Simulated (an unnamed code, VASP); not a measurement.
# H23C11 (amorphous polyisobutylene at 460 K) in two plane-wave programs

One calculation is typed for both programs; each brings its own data sets. How far apart do they land? Of the first pair: The structure shown is the start of the unnamed-code relaxation below; VASP solves that cell, so the two are compared at the walk's first step.

Method: plane waves, with VASP 6.6.1 beside it; LDA, in the unnamed code.

## (1) Set-up

The cell holds 136 atoms: 44 C and 92 H. Its edges and angles: a = 10.871 Å, b = 10.871 Å, c = 10.871 Å, α = 90.0°, β = 90.0°, γ = 90.0°. As first built, before any earlier steps moved the atoms or strained the cell (in the runner's words): 2 polyisobutylene chains of 5 units placed at random, at 0.803 g/cm^3; overlaps pushed apart, then 20 ps at 800 K with MMFF94 bonds, angles, torsions, charges and radii (Halgren, J. Comput. Chem. 17, 490 (1996)) in harmonic and 12-6 forms; charges of ions scaled by 0.8. Snapshot after 30 ps at 460 K and fixed volume.

## (2) the unnamed code: relaxation, LDA

The unnamed code runs on its default PAW (the set named soft_2) files.

The two programs are compared at the cell with which this relaxation starts, whose forces are those of its first step.

File input.yaml:

```yaml
crystal:
  lattice:
    - [10.87075, 0.0, 0.0]
    - [0.0, 10.87075, 0.0]
    - [0.0, 0.0, 10.87075]
  atoms:
    - { symbol: C, position: [0.93067, 0.71563, 0.88708] }
    - { symbol: C, position: [0.01959, 0.75363, 0.9859] }
    - { symbol: C, position: [0.00133, 0.72321, 0.12007] }
    - { symbol: C, position: [0.88406, 0.78838, 0.16528] }
    - { symbol: C, position: [0.1044, 0.78251, 0.19776] }
    - { symbol: C, position: [0.99025, 0.58536, 0.1639] }
    - { symbol: C, position: [0.07798, 0.49176, 0.11022] }
    - { symbol: C, position: [0.07147, 0.472, 0.9713] }
    - { symbol: C, position: [0.21145, 0.5342, 0.1423] }
    - { symbol: C, position: [0.06498, 0.36554, 0.17238] }
    - { symbol: C, position: [0.95612, 0.28256, 0.19186] }
    - { symbol: C, position: [0.881, 0.2697, 0.07847] }
    - { symbol: C, position: [0.01104, 0.15442, 0.21374] }
    - { symbol: C, position: [0.89005, 0.34016, 0.30924] }
    - { symbol: C, position: [0.75767, 0.298, 0.35234] }
    - { symbol: C, position: [0.65768, 0.3475, 0.26925] }
    - { symbol: C, position: [0.74445, 0.16359, 0.33819] }
    - { symbol: C, position: [0.72028, 0.34622, 0.48001] }
    - { symbol: C, position: [0.80894, 0.32642, 0.59268] }
    - { symbol: C, position: [0.91701, 0.41086, 0.59323] }
    - { symbol: C, position: [0.849, 0.19218, 0.59702] }
    - { symbol: C, position: [0.73825, 0.35268, 0.71061] }
    - { symbol: H, position: [0.96615, 0.72753, 0.79216] }
    - { symbol: H, position: [0.84236, 0.77757, 0.88795] }
    - { symbol: H, position: [0.90097, 0.62038, 0.9027] }
    - { symbol: H, position: [0.01696, 0.85496, 0.98249] }
    - { symbol: H, position: [0.11115, 0.72419, 0.9566] }
    - { symbol: H, position: [0.88134, 0.77276, 0.27105] }
    - { symbol: H, position: [0.80768, 0.74879, 0.1213] }
    - { symbol: H, position: [0.89184, 0.89228, 0.15443] }
[... 100 atom lines left out ...]
    - { symbol: H, position: [0.78396, 0.72509, 0.63313] }
    - { symbol: H, position: [0.78528, 0.65731, 0.50434] }
    - { symbol: H, position: [0.85879, 0.80702, 0.51865] }
    - { symbol: H, position: [0.65065, 0.86495, 0.7392] }
    - { symbol: H, position: [0.61543, 0.97667, 0.63351] }
    - { symbol: H, position: [0.76218, 0.94176, 0.6597] }
kpoints:
  mp_grid: { grid: [1, 1, 1] }
hamiltonian:
  xc: lda
scf:
  occupations: { method: fixed }
output:
  forces: true
relax:
  f_tol: 0.05
  max_steps: 150
  cell: {}
```

The run is started by

```bash
$ dft run input.yaml --threads 4 --pin off --max-ram 8192MiB --backend cpu --events-out ev --progress --plain --runs-dir out
```

Numbers of over 12 decimals in the logs are rounded to 6 here.

Log:

```text
Engine: dft, x86_64-unknown-linux-gnu
Pseudopotentials: kind: paw
Pseudopotential: C, paw, valence charge 4, recommended cutoff 420 eV (normal), C.paw
Pseudopotential: H, paw, valence charge 1, recommended cutoff 420 eV (normal), H.paw
Functional definition: SPW92
  exchange = slater_x
  correlation = pw_c
Crystal: 136 atoms, lattice volume = 1284.631 Å³
Basis set: ecut = 420 eV, 25173 PW (Γ)
Bands: 270, of which v1, the nominal top of the filled ones, is band 134 counted from 1 (133 counted from 0)
Symmetry: 1 space group operations
Space group: P1 (ITA 1), of the structure as read, at distance tolerance 1.1e-4 Å
k-points: 1
Non-local potential: C, projectors of the file, l = 0: 2, l = 1: 2, l = 2: 1
Non-local potential: H, projectors of the file, l = 0: 2, l = 1: 1
PAW form: soft (Blöchl's): semilocal exchange-correlation on the pseudo side does not see the compensation charge
PAW frozen core: C, regenerated for the run's functional, and the local potential with it (the file was generated under x = pbe(κ = 0.804, μ = 0.219515), c = pbe(β = 0.066725))
PAW one-centre angular grid: C, 110 points (default); XC on 64 Gauss nodes
PAW one-centre angular grid: H, 110 points (default); XC on 64 Gauss nodes
Initial density: superposition of atomic densities (neutral atoms: chi_scale 0, normalization atom), corrected by the library's trained network
Initial wavefunctions: pseudopotential atomic-orbital guess
Functional: x = slater, c = lda
SCF iter   1: F=—  HF=-12138.435908 eV  |F-HF|=—  |Δ(HF+E_count)|=         —  Δρ=8.66e-3  dr2=6.42e-1  ethr=1.77e-3  ⟨swp⟩=5.0  Hψ=852  notcnv=0  defer=134
preconditioner: auto → Resta (q_TF=auto, 2.101 Å⁻¹)  ε∞=2.2  [insulator: Δε(μ)=4.860 eV  Ē_g=15.301 eV  n_scr=202 (ndim 8)  ℏωp=17.0 eV  f_vac=0.266  ε∞_Penn≈2.2]
SCF iter   2: F=—  HF=-12138.282355 eV  |F-HF|=—  |Δ(HF+E_count)|=   1.54e-1  Δρ=3.71e-3  dr2=1.14e-1  ethr=2.39e-4  ⟨swp⟩=3.0  Hψ=414  notcnv=0  defer=134
SCF iter   3: F=—  HF=-12138.267188 eV  |F-HF|=—  |Δ(HF+E_count)|=   1.52e-2  Δρ=8.73e-4  dr2=1.01e-2  ethr=4.26e-5  ⟨swp⟩=4.0  Hψ=264  notcnv=0  defer=35
automatic band count: iteration 3 solves 171 bands in place of 270: the levels show a gap, and the empty bands left out lie too high to hold charge; the band table lists the bands solved (type scf.n_extra_bands for more)
SCF iter   4: F=—  HF=-12138.270174 eV  |F-HF|=—  |Δ(HF+E_count)|=   2.99e-3  Δρ=1.88e-4  dr2=9.98e-4  ethr=3.78e-6  ⟨swp⟩=3.0  Hψ=276  notcnv=0  defer=35
SCF iter   5: F=—  HF=-12138.271685 eV  |F-HF|=—  |Δ(HF+E_count)|=   1.51e-3  Δρ=9.43e-5  dr2=1.91e-4  ethr=3.72e-7  ⟨swp⟩=3.0  Hψ=248  notcnv=0  defer=35
SCF iter   6: F=—  HF=-12138.272006 eV  |F-HF|=—  |Δ(HF+E_count)|=   3.21e-4  Δρ=2.42e-5  dr2=1.39e-5  ethr=7.14e-8  ⟨swp⟩=3.0  Hψ=272  notcnv=0  defer=35
SCF iter   7: F=—  HF=-12138.270943 eV  |F-HF|=—  |Δ(HF+E_count)|=   1.06e-3  Δρ=1.10e-5  dr2=1.90e-6  ethr=5.17e-9  ⟨swp⟩=2.0  Hψ=304  notcnv=0  defer=35
SCF iter   8: F=—  HF=-12138.270946 eV  |F-HF|=—  |Δ(HF+E_count)|=   2.78e-6  Δρ=3.46e-6  dr2=1.96e-7  ethr=7.10e-10  ⟨swp⟩=2.0  Hψ=272  notcnv=0  defer=35
SCF iter   9: F=-12138.270946 eV  HF=-12138.270946 eV  |F-HF|=5.86e-8  |Δ(HF+E_count)|=   3.98e-7  Δρ=7.25e-7  dr2=1.38e-8  ethr=3.73e-11  ⟨swp⟩=4.0  Hψ=543  notcnv=0
SCF 1 converged in 9 iterations: F = -12138.270946 eV  dr2 = 1.38e-8
  greatest PAW one-centre occupation: 0.671 electrons in one spin orbital (limit 2), on the C atom at site 76 (counted from 0), in its partial waves of l = 0
relax step   1: F+E_penalty+E_count = -12138.27094598 eV  Δ(F+E_penalty+E_count) = +0.000e0 eV  max|allowed force component| = 3.845e0 eV/Å  Δτ_max = 0.0000 Å  P = +1.158 GPa  Ω = 1284.631 Å³  (9 SCF iters, dr2 threshold 1.00e-7 eV, accepted)
Crystal: 136 atoms, lattice volume = 1266.652 Å³
Basis set: ecut = 420 eV, 24765 PW (Γ)
Initial density: handed on by an earlier stage of this run
Initial wavefunctions: those handed on with the density
iter 1 solved again at ethr=8.76e-4 eV; its pass at ethr=3.10e-3 eV (dr2=2.35e0 eV) is discarded
SCF iter   1: F=—  HF=-12144.390712 eV  |F-HF|=—  |Δ(HF+E_count)|=         —  Δρ=1.88e-2  dr2=2.37e0  ethr=8.76e-4  ⟨swp⟩=1.0  Hψ=697  notcnv=0  defer=33
automatic band count: iteration 1 solves 171 bands in place of 270: the levels show a gap, and the empty bands left out lie too high to hold charge; the band table lists the bands solved (type scf.n_extra_bands for more)
preconditioner: auto → Resta (q_TF=auto, 2.106 Å⁻¹)  ε∞=2.9  [insulator: Δε(μ)=4.997 eV  Ē_g=12.294 eV  n_scr=202 (ndim 8)  ℏωp=17.1 eV  f_vac=0.252  ε∞_Penn≈2.9]
SCF iter   2: F=—  HF=-12143.827355 eV  |F-HF|=—  |Δ(HF+E_count)|=   5.63e-1  Δρ=8.59e-3  dr2=3.93e-1  ethr=8.76e-4  ⟨swp⟩=2.0  Hψ=223  notcnv=0  defer=35
SCF iter   3: F=—  HF=-12143.750733 eV  |F-HF|=—  |Δ(HF+E_count)|=   7.66e-2  Δρ=1.64e-3  dr2=1.72e-2  ethr=1.47e-4  ⟨swp⟩=2.0  Hψ=240  notcnv=0  defer=35
[...]
- { symbol: H, position: [0.818051, 0.720943, 0.227243] }
    - { symbol: H, position: [0.866372, 0.881656, 0.175217] }
    - { symbol: H, position: [0.173644, 0.818609, 0.194252] }
    - { symbol: H, position: [0.169181, 0.804125, 0.020258] }
    - { symbol: H, position: [0.081974, 0.926200, 0.092193] }
    - { symbol: H, position: [0.925019, 0.541300, 0.156633] }
    - { symbol: H, position: [1.052661, 0.607491, 0.262039] }
    - { symbol: H, position: [0.143170, 0.408694, 0.917648] }
    - { symbol: H, position: [0.123033, 0.577461, 0.895369] }
    - { symbol: H, position: [0.984954, 0.470361, 0.923564] }
    - { symbol: H, position: [0.284520, 0.589866, 0.218587] }
    - { symbol: H, position: [0.325542, 0.492571, 0.086117] }
    - { symbol: H, position: [0.276775, 0.653320, 0.055365] }
    - { symbol: H, position: [0.168842, 0.399242, 0.269979] }
    - { symbol: H, position: [0.185408, 0.320482, 0.120991] }
    - { symbol: H, position: [0.858343, 0.367767, 0.044414] }
    - { symbol: H, position: [0.828953, 0.200826, 0.085231] }
    - { symbol: H, position: [0.964320, 0.249963, 0.992461] }
    - { symbol: H, position: [0.965777, 0.088821, 0.257087] }
    - { symbol: H, position: [0.119802, 0.163841, 0.312337] }
    - { symbol: H, position: [0.090536, 0.119680, 0.144875] }
    - { symbol: H, position: [0.994175, 0.307360, 0.403232] }
    - { symbol: H, position: [0.944675, 0.448646, 0.322968] }
    - { symbol: H, position: [0.721484, 0.471784, 0.231068] }
[...]
- { symbol: C, position: [0.613295, 0.944606, 0.976646] }
    - { symbol: C, position: [0.590968, 0.087951, 0.972803] }
    - { symbol: C, position: [0.448032, 0.125230, 0.960798] }
    - { symbol: C, position: [0.449905, 0.271729, 0.971844] }
    - { symbol: C, position: [0.379184, 0.064945, 0.076390] }
    - { symbol: C, position: [0.389228, 0.073284, 0.829041] }
    - { symbol: C, position: [0.259593, 0.115679, 0.765347] }
    - { symbol: C, position: [0.151132, 0.102698, 0.860450] }
    - { symbol: C, position: [0.269912, 0.256276, 0.717068] }
    - { symbol: C, position: [0.221275, 0.039393, 0.638701] }
    - { symbol: C, position: [0.213241, 0.890434, 0.623730] }
    - { symbol: C, position: [0.128580, 0.865362, 0.498725] }
    - { symbol: C, position: [0.145358, 0.823997, 0.736065] }
    - { symbol: C, position: [0.352357, 0.847365, 0.608854] }
    - { symbol: C, position: [0.388665, 0.709594, 0.578315] }
    - { symbol: C, position: [0.338376, 0.608340, 0.675451] }
    - { symbol: C, position: [0.340634, 0.665165, 0.442032] }
    - { symbol: C, position: [0.538963, 0.707077, 0.593772] }
    - { symbol: C, position: [0.633672, 0.807250, 0.531229] }
    - { symbol: C, position: [0.600213, 0.832758, 0.387200] }
    - { symbol: C, position: [0.767015, 0.749512, 0.543319] }
    - { symbol: C, position: [0.649284, 0.935454, 0.603428] }
[...]
- { symbol: H, position: [0.509454, 0.884800, 0.370768] }
    - { symbol: H, position: [0.588033, 0.741443, 0.331750] }
    - { symbol: H, position: [0.796157, 0.726779, 0.646461] }
    - { symbol: H, position: [0.766778, 0.658956, 0.487128] }
    - { symbol: H, position: [0.842881, 0.817896, 0.505403] }
    - { symbol: H, position: [0.670210, 0.919507, 0.709324] }
    - { symbol: H, position: [0.562872, 0.994076, 0.591174] }
    - { symbol: H, position: [0.732722, 0.993993, 0.566025] }
```

Run time: 2.7 min. Hardware: 4 threads of Intel Xeon Platinum 8259CL at 2.50GHz (Skylake/Cascade Lake), shared host; peak memory 1.2 GiB.

## (3) VASP: single point, LDA, start cell, pair 1

The same cell, functional (in two slightly different forms) and mesh now go to VASP, with its own data sets.

Lines of VASP's logs that name or quote its potential files are left out.

File INCAR:

```
SYSTEM = H23C11
PREC = Accurate
ENCUT = 520
EDIFF = 1E-06
NELM = 120
ISMEAR = 0
SIGMA = 0.01
LREAL = Auto
ALGO = Normal
GGA = CA
NBANDS = 229
LORBIT = 11
LWAVE = .FALSE.
LCHARG = .FALSE.
ISIF = 2
LASPH = .TRUE.
GGA_COMPAT = .FALSE.
EFERMI = MIDGAP
```

File POSCAR:

```
H23C11
1.0
   10.8707500000      0.0000000000      0.0000000000
    0.0000000000     10.8707500000      0.0000000000
    0.0000000000      0.0000000000     10.8707500000
C H
44 92
Direct
    0.9306717568      0.7156267967      0.8870777085
    0.0195938643      0.7536278546      0.9859025366
    0.0013338546      0.7232067705      0.1200745119
    0.8840604374      0.7883816664      0.1652783847
    0.1043994205      0.7825127061      0.1977600442
    0.9902536624      0.5853597958      0.1638985351
    0.0779799002      0.4917599982      0.1102223858
    0.0714670101      0.4720005519      0.9713037279
    0.2114481522      0.5342041717      0.1422992894
    0.0649817170      0.3655405561      0.1723800106
    0.9561161833      0.2825564014      0.1918634869
    0.8809971713      0.2696962031      0.0784674470
    0.0110387968      0.1544235678      0.2137387025
    0.8900489847      0.3401605225      0.3092426925
    0.7576662144      0.2980015178      0.3523399949
    0.6576823126      0.3475013224      0.2692454522
    0.7444472552      0.1635857692      0.3381919371
    0.7202814893      0.3462226617      0.4800128786
    0.8089414254      0.3264172205      0.5926821976
    0.9170112458      0.4108640158      0.5932341375
    0.8490030587      0.1921762528      0.5970241244
    0.7382471311      0.3526803578      0.7106133431
    0.6304440816      0.9962974036      0.9580019778
    0.5703378332      0.1238920958      0.9542487869
    0.4269806591      0.1350780765      0.9571188740
    0.3986017524      0.2740473288      0.9919186809
    0.3798541959      0.0542372881      0.0630131316
    0.3920980613      0.0915208242      0.8221971805
    0.2674424488      0.1207276407      0.7630936228
    0.1743945910      0.0850815261      0.8562242716
[... 100 atom lines left out ...]
    0.7839569487      0.7250925649      0.6331301888
    0.7852816043      0.6573143527      0.5043442265
    0.8587907918      0.8070188349      0.5186486673
    0.6506542787      0.8649541200      0.7392038268
    0.6154313180      0.9766667433      0.6335073477
    0.7621829221      0.9417565485      0.6596968930
```

File KPOINTS:

```
Automatic mesh
0
Gamma
1 1 1
0 0 0
```

Potentials, in the order of the species: C and H (LDA family, release 64).

The run is started by

```bash
$ export OMP_NUM_THREADS=3
$ mpirun -np 1 vasp_gam
```

Log:

```text
[banner, memory and clock lines left out]
running    1 mpi-ranks, on    1 nodes
[...]
Offloading initialized ...    1 GPUs detected
[...]
LDA part: xc-table for (Slater(with rela. corr.)+CA(PZ))
 , standard interpolation
 POSCAR, INCAR and KPOINTS ok, starting setup
[...]
entering main loop
       N       E                     dE             d eps       ncg     rms          rms(c)
DAV:   1     0.153700931850E+04    0.15370E+04   -0.12946E+05   466   0.105E+03
DAV:   2    -0.650994375474E+03   -0.21880E+04   -0.20655E+04   583   0.244E+02
DAV:   3    -0.860892472217E+03   -0.20990E+03   -0.20804E+03   588   0.757E+01
DAV:   4    -0.866827702709E+03   -0.59352E+01   -0.59180E+01   588   0.148E+01
[...]
DAV:  19    -0.775964275792E+03   -0.26855E-05   -0.41189E-06   540   0.502E-03    0.189E-03
DAV:  20    -0.775964277306E+03   -0.15136E-05   -0.92306E-07   404   0.246E-03    0.119E-03
DAV:  21    -0.775964277537E+03   -0.23105E-06   -0.29173E-07   436   0.138E-03
   1 F= -.77596428E+03 E0= -.77596428E+03  d E =0.000000E+00
```

OUTCAR, selected parts (step 3):

```text
  FREE ENERGIE OF THE ION-ELECTRON SYSTEM (eV)
  ---------------------------------------------------
  free  energy   TOTEN  =      -775.9642775367 eV

  energy  without entropy=     -775.9642775367  energy(sigma->0) =     -775.96427754
```

The run ends at a pressure of 1.30 GPa, with forces up to 4.9 eV/Å.

(Part 1 of 2 ends here.)

[Lines on the potential files, build, host, timing and source positions are cut from VASP's logs without a mark.]

[Logs are printed without paths, hosts, clocks, repeated set-up lines and the standing remarks that a program may print on its own settings, such as how far it seeks lower states.]

[Hosts, paths, dates, database ids (printed as entryN), source tags and the programs' standing remarks are cut or masked in the printed files.]

[VASP runs that did not converge can be left out without a line of their own.]

[The MMFF94 radii named for the starting cell were scaled by 0.96; in molecules described by MMFF94, hydrogen bound to N, O or S took a small fixed 12-6 site in their place.]
